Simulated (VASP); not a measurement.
# KF (Pm-3m) in VASP: vibrations by perturbation theory with LDA

Aim: the vibrations by perturbation theory of KF with LDA.

All numbers are computed with VASP 6.6.1; they aren't measurements. Logs are shortened: lines on timing, memory, paths and dates and some standing lists are left out, and cuts for length are marked.

### Step 1. The cell of the first run

The structure is cubic, space group Pm-3m (No. 221). The conventional cell has a = 3.083 Å, b = 3.083 Å, c = 3.083 Å, α = 90.00°, β = 90.00°, γ = 90.00°. K (site symmetry m-3m) has 8 F at 2.67 Å and 6 K at 3.08 Å within 3.5 Å. Within 3.5 Å of F (site symmetry m-3m) lie 8 K at 2.67 Å and 6 F at 3.08 Å.

### Step 2. Vibrations by perturbation theory, LDA

File INCAR:

```
PREC = Accurate ; ENCUT = 520
EDIFF = 1E-8 ; ISMEAR = -1
SIGMA = 0.05 ; LREAL = False
LASPH = True ; NELM = 60
ALGO = Normal ; ISIF = 2
LWAVE = False ; LCHARG = False
NBANDS = 15 ; IBRION = 8
NSW = 1
```

File KPOINTS:

```
Automatic mesh
0
Gamma
  12 12 12
```

File POSCAR:

```
KF
1.0
    3.0832387666      0.0000000000      0.0000000000
    0.0000000000      3.0832387666      0.0000000000
    0.0000000000      0.0000000000      3.0832387666
K F
1 1
Direct
    0.0000000000      0.0000000000      0.0000000000
    0.5000000000      0.5000000000      0.5000000000
```

Potentials or basis: VASP PAW LDA potentials, release 64 (K_sv, F).

Launch:

```sh
> cat potpaw_LDA.64/K_sv/POTCAR potpaw_LDA.64/F/POTCAR > POTCAR
> mpirun -np 1 vasp_std > vasp.out
```

OUTCAR:

```text
PREC = Accurate
   ENCUT = 520
   EDIFF = 1E-8
   ISMEAR = -1
   LREAL = False
   LASPH = True
   NELM = 60
   ISIF = 2
   IBRION = 8
   NSW = 1

 ion  position               nearest neighbor table
   1  0.000  0.000  0.000-   2 2.67   2 2.67   2 2.67   2 2.67   2 2.67   2 2.67   2 2.67   2 2.67

   2  0.500  0.500  0.500-   1 2.67   1 2.67   1 2.67   1 2.67   1 2.67   1 2.67   1 2.67   1 2.67

  LATTYP: Found a simple cubic cell.
 ALAT       =     3.0832387666

  Lattice vectors:

 A1 = (   3.0832387666,   0.0000000000,   0.0000000000)
 A2 = (   0.0000000000,   3.0832387666,   0.0000000000)
 A3 = (   0.0000000000,   0.0000000000,   3.0832387666)

Analysis of symmetry for initial positions (statically):
=====================================================================
 Subroutine PRICEL returns:
 Original cell was already a primitive cell.

 Routine SETGRP: Setting up the symmetry group for a
 simple cubic supercell.

 Subroutine GETGRP returns: Found 48 space group operations
 (whereof 48 operations were pure point group operations)
 out of a pool of 48 trial point group operations.

The static configuration has the point symmetry O_h .

Analysis of symmetry for dynamics (positions and initial velocities):
=====================================================================
 Subroutine PRICEL returns:
 Original cell was already a primitive cell.

 Routine SETGRP: Setting up the symmetry group for a
 simple cubic supercell.

 Subroutine GETGRP returns: Found 48 space group operations
 (whereof 48 operations were pure point group operations)
 out of a pool of 48 trial point group operations.

The dynamic configuration has the point symmetry O_h .

 Subroutine INISYM returns: Found 48 space group operations
 (whereof 48 operations are pure point group operations),
 and found     1 'primitive' translations

----------------------------------------------------------------------------------------

                                     Primitive cell

  volume of cell :      29.3104

[... 588 lines left out ...]

 VOLUME and BASIS-vectors are now :
 -----------------------------------------------------------------------------
  energy-cutoff  :      520.00
  volume of cell :       29.31
      direct lattice vectors                 reciprocal lattice vectors
     3.083238767  0.000000000  0.000000000     0.324334272  0.000000000  0.000000000
     0.000000000  3.083238767  0.000000000     0.000000000  0.324334272  0.000000000
     0.000000000  0.000000000  3.083238767     0.000000000  0.000000000  0.324334272

 POSITION                                       TOTAL-FORCE (eV/Angst)
 -----------------------------------------------------------------------------------
      0.00000      0.00000      0.00000         0.000000      0.000000      0.000000
      1.54162      1.54162      1.54162         0.000000      0.000000      0.000000
 -----------------------------------------------------------------------------------
    total drift:                                0.000000      0.000000     -0.000000

  FREE ENERGIE OF THE ION-ELECTRON SYSTEM (eV)
  ---------------------------------------------------
  free  energy   TOTEN  =        -8.9677780535 eV

  energy  without entropy=       -8.9677780535  energy(sigma->0) =       -8.96777805

[... ionic steps 2 to 3 ...]

--------------------------------------- Ionic step        4  -------------------------------------------

------------------------ aborting loop because EDIFF is reached ----------------------------------------

[... ionic steps 5 to 6 ...]

--------------------------------------- Ionic step        7  -------------------------------------------

 Free energy of the ion-electron system (eV)
  ---------------------------------------------------
  ---------------------------------------------------
  free energy    TOTEN  =        -0.52216719 eV

  energy without entropy =       -0.52216719

------------------------ aborting loop because EDIFF is reached ----------------------------------------

 INTERNAL STRAIN TENSOR  FOR ION    2  DIRECTION 1   (eV/Angst):
 -----------------------------------------------------------------------------
     0.01124  0.00000 -0.00000
     0.00000  0.00232 -0.00000
     0.00000 -0.00000  0.00232

 INTERNAL STRAIN TENSOR FOR ION    2 for displacements in x,y,z  (eV/Angst):
          X           Y           Z          XY          YZ          ZX
  --------------------------------------------------------------------------------
  x     0.00000     0.00000     0.00000     0.00000     0.00000     0.00000
  y     0.00000     0.00000     0.00000     0.00000     0.00000     0.00000
  z     0.00000     0.00000     0.00000     0.00000     0.00000     0.00000

 SECOND DERIVATIVES (NOT SYMMETRIZED)
 ------------------------------------
               1X          1Y          1Z          2X          2Y          2Z
  1X    -1.646181   -0.000000    0.000000    1.646181    0.000000   -0.000000
  1Y     0.000000   -1.646181   -0.000000   -0.000000    1.646181    0.000000
  1Z     0.000000    0.000000   -1.646181   -0.000000   -0.000000    1.646181
  2X     1.658906    0.000000   -0.000000   -1.658906   -0.000000    0.000000
  2Y     0.000000    1.658906   -0.000000   -0.000000   -1.658906    0.000000
  2Z     0.000000    0.000000    1.658906   -0.000000   -0.000000   -1.658906

 Eigenvectors and eigenvalues of the dynamical matrix
 ----------------------------------------------------

   1 f  =    5.624176 THz    35.337740 2PiTHz  187.602318 cm-1    23.259713 meV
             X         Y         Z           dx          dy          dz
      0.000000  0.000000  0.000000    -0.570368   -0.000000    0.000000
      1.541619  1.541619  1.541619     0.821390   -0.000000   -0.000000
[... 21 lines left out ...]
   6 f/i=    0.010145 THz     0.063742 2PiTHz    0.338395 cm-1     0.041956 meV
             X         Y         Z           dx          dy          dz
      0.000000  0.000000  0.000000    -0.004557   -0.002814   -0.821372
      1.541619  1.541619  1.541619    -0.003164   -0.001954   -0.570355

--------------------------------------------------------------------------------------------------------

 ELASTIC MODULI CONTR FROM IONIC RELAXATION (kBar)
 Direction    XX          YY          ZZ          XY          YZ          ZX
 --------------------------------------------------------------------------------
 XX           0.0000      0.0000      0.0000      0.0000      0.0000      0.0000
 YY           0.0000      0.0000      0.0000      0.0000      0.0000      0.0000
 ZZ           0.0000      0.0000      0.0000      0.0000      0.0000      0.0000
 XY           0.0000      0.0000      0.0000      0.0000      0.0000      0.0000
 YZ           0.0000      0.0000      0.0000      0.0000      0.0000      0.0000
 ZX           0.0000      0.0000      0.0000      0.0000      0.0000      0.0000
 --------------------------------------------------------------------------------
```

OSZICAR:

```text
N       E                     dE             d eps       ncg     rms          rms(c)
DAV:   1     0.117074928332E+03    0.11707E+03   -0.85163E+03  2520   0.108E+03
DAV:   2    -0.545505697072E+01   -0.12253E+03   -0.10935E+03  3294   0.300E+02
DAV:   3    -0.995845689359E+01   -0.45034E+01   -0.44807E+01  3054   0.525E+01
DAV:   4    -0.100677219686E+02   -0.10927E+00   -0.10924E+00  3550   0.823E+00
[... 44 lines left out ...]
RMM:   9    -0.522166839171E+00   -0.18719E-05   -0.56381E-08 12387   0.649E-04    0.812E-05
RMM:  10    -0.522167276308E+00   -0.43714E-06   -0.26515E-08 12794   0.272E-04    0.347E-05
RMM:  11    -0.522167194137E+00    0.82170E-07    0.17648E-08 12628   0.127E-04    0.327E-06
RMM:  12    -0.522167189036E+00    0.51015E-08   -0.74732E-09 12885   0.577E-05    0.193E-06
 Linear response finished
```

It took 2.1 min on 1 thread of Intel Xeon Platinum 8259CL at 2.50GHz (Skylake/Cascade Lake), shared host; peak memory 0.31 GiB.

What came out:

```yaml
Highest_phonon_frequency_at_Γ_LO-TO_splitting_left_out: 188 cm⁻¹
```

Phonon frequencies in cm⁻¹ (negative: imaginary):
```csv
q point,frequencies
"(0.000, 0.000, 0.000)",0 0 0 188 188 188
```
